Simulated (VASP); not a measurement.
# Se (P3_121) in VASP: single point with r2SCAN0

Aim: the single point of Se with r2SCAN0.

All numbers are computed with VASP 6.6.1; they aren't measurements. Logs are shortened: lines on timing, memory, paths and dates and some standing lists are left out, and cuts for length are marked.

## 1. The cell of the first run

Symmetry: P3_121, No. 152, trigonal system. Conventional cell: a = 4.504 Å, b = 4.504 Å, c = 4.990 Å, α = 90.00°, β = 90.00°, γ = 120.00°. Se (site symmetry 2) has 2 Se at 2.37 Å within 3.1 Å.

## 2. Single point, r2SCAN0

POSCAR reads:

```
Se
1.0
    4.5040829160      0.0000000000      0.0000000000
   -2.2520414580      3.9006502260      0.0000000000
    0.0000000000      0.0000000000      4.9897878146
Se
3
Direct
    0.2170111710      0.0000000000      0.3333333333
    0.0000000000      0.2170111710      0.6666666667
    0.7829888290      0.7829888290      0.0000000000
```

INCAR.step1 reads:

```
ALGO = Normal
EDIFF = 1E-5
ENCUT = 520
GGA = PE
ISIF = 2
ISMEAR = -1
LASPH = True
LREAL = False
LUSENCCL = False
LWAVE = True
NBANDS = 16
NELM = 100
PREC = Accurate
SIGMA = 0.01
```

INCAR.step2 reads:

```
AEXX = 0.25
ALGO = Normal
EDIFF = 1E-6
ENCUT = 520
ISIF = 2
ISMEAR = -1
ISTART = 1
LASPH = True
LCHARG = True
LELF = True
LHFCALC = True
LMIXTAU = True
LREAL = False
LUSENCCL = False
LVHAR = True
LWAVE = False
METAGGA = R2SCAN
NBANDS = 16
NELM = 100
PREC = Accurate
PRECFOCK = Normal
SIGMA = 0.01
```

KPOINTS reads:

```
k-points
0
Gamma
  5 5 4
```

Potentials or basis: VASP PAW PBE potentials, release 64 (Se).

Started as:

```bash
> cat potpaw_PBE.64/Se/POTCAR > POTCAR
> cp INCAR.step1 INCAR
> mpirun -np 1 vasp_std > vasp.out
> cp INCAR.step2 INCAR
> mpirun -np 1 vasp_std > vasp.out
```

OUTCAR:

```text
AEXX = 0.25
   EDIFF = 1E-6
   ENCUT = 520
   ISIF = 2
   ISMEAR = -1
   ISTART = 1
   LASPH = True
   LHFCALC = True
   LREAL = False
   METAGGA = R2SCAN
   NELM = 100
   PREC = Accurate
   PRECFOCK = Normal

 ion  position               nearest neighbor table
   1  0.217  0.000  0.333-   3 2.37   2 2.37
   2  0.000  0.217  0.667-   3 2.37   1 2.37
   3  0.783  0.783  0.000-   2 2.37   1 2.37

  LATTYP: Found a hexagonal cell.
 ALAT       =     4.5040829160
 C/A-ratio  =     1.1078365802

  Lattice vectors:

 A1 = (   4.5040829160,   0.0000000000,   0.0000000000)
 A2 = (  -2.2520414580,   3.9006502260,   0.0000000000)
 A3 = (   0.0000000000,   0.0000000000,   4.9897878146)

Analysis of symmetry for initial positions (statically):
=====================================================================
 Subroutine PRICEL returns:
 Original cell was already a primitive cell.

 Routine SETGRP: Setting up the symmetry group for a
 hexagonal supercell.

 Subroutine GETGRP returns: Found  6 space group operations
 (whereof  2 operations were pure point group operations)
 out of a pool of 24 trial point group operations.

The static configuration has the point symmetry C_2 .
 The point group associated with its full space group is D_3 .

Analysis of symmetry for dynamics (positions and initial velocities):
=====================================================================
 Subroutine PRICEL returns:
 Original cell was already a primitive cell.

 Routine SETGRP: Setting up the symmetry group for a
 hexagonal supercell.

 Subroutine GETGRP returns: Found  6 space group operations
 (whereof  2 operations were pure point group operations)
 out of a pool of 24 trial point group operations.

The dynamic configuration has the point symmetry C_2 .
 The point group associated with its full space group is D_3 .

 Subroutine INISYM returns: Found  6 space group operations
 (whereof  2 operations are pure point group operations),
 and found     1 'primitive' translations

----------------------------------------------------------------------------------------

                                     Primitive cell

  volume of cell :      87.6648

  direct lattice vectors                    reciprocal lattice vectors
     4.504082916  0.000000000  0.000000000     0.222020780  0.128183757 -0.000000000
    -2.252041458  3.900650226  0.000000000     0.000000000  0.256367514  0.000000000
     0.000000000  0.000000000  4.989787815     0.000000000 -0.000000000  0.200409323

  length of vectors
     4.504082916  4.504082916  4.989787815     0.256367514  0.256367514  0.200409323

  position of ions in fractional coordinates (direct lattice)
     0.217011171  0.000000000  0.333333333
     0.000000000  0.217011171  0.666666667
     0.782988829  0.782988829  0.000000000

  ion indices of the primitive-cell ions
   primitive index   ion index
                 1           1
                 2           2
                 3           3

----------------------------------------------------------------------------------------

 KPOINTS: k-points

Automatic generation of k-mesh.
 Grid dimensions read from file:
 generate k-points for:    5    5    4

 Generating k-lattice:

  Cartesian coordinates                     Fractional coordinates (reciprocal lattice)
     0.044404156  0.025636751 -0.000000000     0.200000000  0.000000000  0.000000000
     0.000000000  0.051273503  0.000000000     0.000000000  0.200000000  0.000000000
     0.000000000 -0.000000000  0.050102331     0.000000000  0.000000000  0.250000000

  Length of vectors
     0.051273503  0.051273503  0.050102331

  Shift w.r.t. Gamma in fractional coordinates (k-lattice)
     0.000000000  0.000000000  0.000000000

 Subroutine IBZKPT returns following result:
 ===========================================

 Found     17 irreducible k-points:

 Following reciprocal coordinates:
            Coordinates               Weight
  0.000000  0.000000  0.000000      1.000000
  0.200000  0.000000  0.000000      6.000000
  0.400000  0.000000  0.000000      6.000000
  0.200000  0.200000  0.000000      6.000000
  0.400000  0.200000  0.000000      6.000000
  0.000000  0.000000  0.250000      2.000000
[... 9 lines left out ...]
  0.200000  0.200000  0.500000      6.000000
  0.400000  0.200000  0.500000      6.000000
   k-points           NKPTS =     17   k-points in BZ     NKDIM =    100   number of bands    NBANDS=     16
   number of dos      NEDOS =    301   number of ions     NIONS =      3
   total plane-waves  NPLWV =  51840
   dimension x,y,z NGX =    36 NGY =   36 NGZ =   40
   dimension x,y,z NGXF=    72 NGYF=   72 NGZF=   80
   ions per type =               3
   NGX,Y,Z   is equivalent  to a cutoff of  13.29, 13.29, 13.33 a.u.
   NGXF,Y,Z  is equivalent  to a cutoff of  26.58, 26.58, 26.65 a.u.
 SYSTEM =  unknown system
   PREC   = accura    normal or accurate (medium, high low for compatibility)
   ISTART =      1    job   : 0-new  1-cont  2-samecut
   ICHARG =      0    charge: 1-file 2-atom 10-const
   ISPIN  =      1    spin polarized calculation?
   LNONCOLLINEAR =      F non collinear calculations
   LSORBIT =      F    spin-orbit coupling
   LASPH  =      T    aspherical Exc in radial PAW
   ENCUT  =  520.0 eV  38.22 Ry    6.18 a.u.   8.37  8.37  9.28*2*pi/ulx,y,z
   NELM   =    100;   NELMIN=  2; NELMDL=  0     # of ELM steps
   EDIFF  = 0.1E-05   stopping-criterion for ELM
   LREAL  =      F    real-space projection
   EDIFFG = 0.1E-04   stopping-criterion for IOM
   NSW    =      0    number of steps for IOM
   IBRION =     -1    ionic relax: 0-MD 1-quasi-New 2-CG
   NFREE  =      0    steps in history (QN), initial steepest desc. (CG)
   ISIF   =      2    stress and relaxation
   ISYM   =      3    0-nonsym 1-usesym 2-fastsym
   POTIM  = 0.5000    time-step for ionic-motion
   TEBEG  =    0.0;   TEEND  =   0.0 temperature during run
   PSTRESS=    0.0 pullay stress
   NELECT =      18.0000    total number of electrons
   NUPDOWN=      -1.0000    fix difference up-down
   EMIN   =  10.00;   EMAX   =-10.00  energy-range for DOS
   EFERMI =   0.00;   METHOD = LEGACY
   ISMEAR =    -1;   SIGMA  =   0.01  broadening in eV -4-tet -1-fermi 0-gaus
   EFERMI_NEDOS =   21; number of points for ismear=-14 and -15
   IALGO  =     38    algorithm
   IMIX   =      1    mixing-type and parameters
     AMIX     =   0.40;   BMIX     =  1.00
     AMIX_MAG =   1.60;   BMIX_MAG =  1.00
  volume/ion in A,a.u.               =      29.22       197.20
  Fermi-wavevector in a.u.,A,eV,Ry     =   0.965807  1.825111 12.691295  0.932784
  Thomas-Fermi vector in A             =   2.095555
   LORBIT       =      0    0 simple, 1 ext, 2 COOP (PROOUT), +10 PAW based schemes
   METAGGA = R2SCAN    functional components
   LHFCALC =     T    Hartree Fock is set to
   PRECFOCK=normal    Normal, Fast or Accurate (Low or Medium for compatibility)
   ENCUT4O =  -1.0   cutoff for four orbital integrals eV
   NKREDX  =     1    reduce k-point grid by
   NKREDY  =     1    reduce k-point grid by
   NKREDZ  =     1    reduce k-point grid by
   AEXX    =    0.2500 exact exchange contribution
   HFSCREEN=    0.0000 screening length (either q_TF or 0.3 A-1)
   HFSCREENC=   0.0000 screening length for correlation (either q_TF or 0.3 A-1)
   ENCUTFOCK=  -1.0 apply spherical cutoff to Coloumb kernel
   IVDW    =     0    specifies the selected vdW correction
   LEPSILON=     F    determine dielectric tensor
   LRPA    =     F    only Hartree local field effects (RPA)
 non-spin polarized calculation
  energy-cutoff  :      520.00
  volume of cell :       87.66
 maximum number of plane-waves:      2393
 NGX is ok and might be reduce to    36
  NGX = 28; NGY = 28; NGZ = 28

 number of electron      18.0000000 magnetization

 Free energy of the ion-electron system (eV)
  ---------------------------------------------------
  ext. energy  EPLUGINS =         0.00000000
  ---------------------------------------------------
  free energy    TOTEN  =       -39.58162307 eV

  energy without entropy =      -39.58162307  energy(sigma->0) =      -39.58162307

 E-fermi :   1.1858     XC(G=0):  -7.0111

 val. band max:        0.9018762280   @ k =   0.4000   0.2000   0.5000
 cond. band min:       3.8884312134   @ k =   0.4000   0.2000   0.5000
 fundamental gap:      2.9865549854
 Fermi energy:         1.1858010955

 k-point     1 :       0.0000    0.0000    0.0000
  band No.  band energies     occupation
      1     -16.5768      2.00000
      2     -12.0095      2.00000
      3     -12.0095      2.00000
      4      -3.2116      2.00000
      5      -3.2116      2.00000
      6      -2.9368      2.00000
[... 8 lines left out ...]
     15       9.3964      0.00000
     16      11.4302      0.00000

 k-point     2 :       0.2000    0.0000    0.0000
  band No.  band energies     occupation
      1     -16.4478      2.00000
      2     -12.1421      2.00000
      3     -12.0001      2.00000
      4      -3.9735      2.00000
      5      -3.5659      2.00000
      6      -2.7826      2.00000
[... 8 lines left out ...]
     15      10.4226      0.00000
     16      11.5692      0.00000

 k-point     3 :       0.4000    0.0000    0.0000
  band No.  band energies     occupation
      1     -16.2118      2.00000
      2     -12.4063      2.00000
      3     -11.9839      2.00000
      4      -4.4517      2.00000
      5      -3.9382      2.00000
      6      -2.7227      2.00000
[... 8 lines left out ...]
     15      11.9889      0.00000
     16      12.8853      0.00000

 k-point     4 :       0.2000    0.2000    0.0000
  band No.  band energies     occupation
      1     -16.2610      2.00000
      2     -12.2911      2.00000
      3     -12.0496      2.00000
      4      -4.2900      2.00000
      5      -4.0527      2.00000
      6      -2.5552      2.00000
[... 8 lines left out ...]
     15      11.2137      0.00000
     16      12.3527      0.00000

 k-point     5 :       0.4000    0.2000    0.0000
  band No.  band energies     occupation
      1     -16.1331      2.00000
      2     -12.3775      2.00000
      3     -12.1113      2.00000
      4      -4.4089      2.00000
      5      -4.1828      2.00000
      6      -2.3083      2.00000
[... 8 lines left out ...]
     15      11.4741      0.00000
     16      12.6709      0.00000

 k-point     6 :       0.0000    0.0000    0.2500
  band No.  band energies     occupation
      1     -16.2485      2.00000
      2     -13.8062      2.00000
      3     -10.3263      2.00000
      4      -3.8929      2.00000
      5      -2.9227      2.00000
      6      -2.8187      2.00000
[... 8 lines left out ...]
     15      10.1761      0.00000
     16      10.2264      0.00000
[... 134 lines left out ...]
 k-point    14 :       0.2000    0.0000    0.5000
  band No.  band energies     occupation
      1     -15.2094      2.00000
      2     -15.1734      2.00000
      3      -9.8824      2.00000
      4      -4.6468      2.00000
      5      -3.2228      2.00000
      6      -3.0942      2.00000
[... 8 lines left out ...]
     15      10.8741      0.00000
     16      11.4911      0.00000

 k-point    15 :       0.4000    0.0000    0.5000
  band No.  band energies     occupation
      1     -15.0686      2.00000
      2     -14.9574      2.00000
      3     -10.4192      2.00000
      4      -5.1989      2.00000
      5      -3.7610      2.00000
      6      -3.5252      2.00000
[... 8 lines left out ...]
     15      11.3667      0.00000
     16      11.8271      0.00000

 k-point    16 :       0.2000    0.2000    0.5000
  band No.  band energies     occupation
      1     -15.0822      2.00000
      2     -15.0172      2.00000
      3     -10.3061      2.00000
      4      -5.0045      2.00000
      5      -3.7945      2.00000
      6      -3.6611      2.00000
[... 8 lines left out ...]
     15      11.1088      0.00000
     16      11.8391      0.00000

 k-point    17 :       0.4000    0.2000    0.5000
  band No.  band energies     occupation
      1     -14.9915      2.00000
      2     -14.9195      2.00000
      3     -10.5583      2.00000
      4      -5.2216      2.00000
      5      -4.1223      2.00000
      6      -4.0199      2.00000
[... 8 lines left out ...]
     15      11.5908      0.00000
     16      11.8692      0.00000

------------------------ aborting loop because EDIFF is reached ----------------------------------------

  FORCE on cell =-STRESS in cart. coord.  units (eV):
  Direction    XX          YY          ZZ          XY          YZ          ZX
  --------------------------------------------------------------------------------------
  -------------------------------------------------------------------------------------
  Total       -0.4943641     -0.4943641     -1.5345842      0.0000000      0.0000000      0.0000000
  in kB       -9.0350810     -9.0350810    -28.0463169      0.0000000      0.0000000      0.0000000
  external PRESSURE =     -15.3721596 kB  Pullay stress =       0.0000000 kB

 VOLUME and BASIS-vectors are now :
 -----------------------------------------------------------------------------
  energy-cutoff  :      520.00
  volume of cell :       87.66
      direct lattice vectors                 reciprocal lattice vectors
     4.504082916  0.000000000  0.000000000     0.222020780  0.128183757 -0.000000000
    -2.252041458  3.900650226  0.000000000     0.000000000  0.256367514  0.000000000
     0.000000000  0.000000000  4.989787815     0.000000000 -0.000000000  0.200409323

 POSITION                                       TOTAL-FORCE (eV/Angst)
 -----------------------------------------------------------------------------------
      0.97744      0.00000      1.66326        -0.422316     -0.000000     -0.000000
     -0.48872      0.84648      3.32653         0.211158     -0.365736      0.000000
      1.76332      3.05417      0.00000         0.211158      0.365736      0.000000
 -----------------------------------------------------------------------------------
    total drift:                                0.000001      0.000001     -0.000000

  FREE ENERGIE OF THE ION-ELECTRON SYSTEM (eV)
  ---------------------------------------------------
  free  energy   TOTEN  =       -39.5816230709 eV

  energy  without entropy=      -39.5816230709  energy(sigma->0) =      -39.58162307
```

Wall time 20 min (1 × NVIDIA H100 80GB with 1 thread of AMD EPYC 7R13 (Zen 3), shared host); peak memory 1.2 GiB.

What came out:

* Free energy: -39.5816 eV
* Pressure: -1.5 GPa
* Largest force: 0.422 eV/Å
* Band gap on the k mesh: 2.99 eV

Forces on the atoms (eV/Å):
```
Se  -0.422  0.000  0.000
Se   0.211 -0.366  0.000
Se   0.211  0.366  0.000
```

Caveat: the PAW data sets were made with another functional, which shifts forces and pressure a little. A k mesh can miss the band edges.
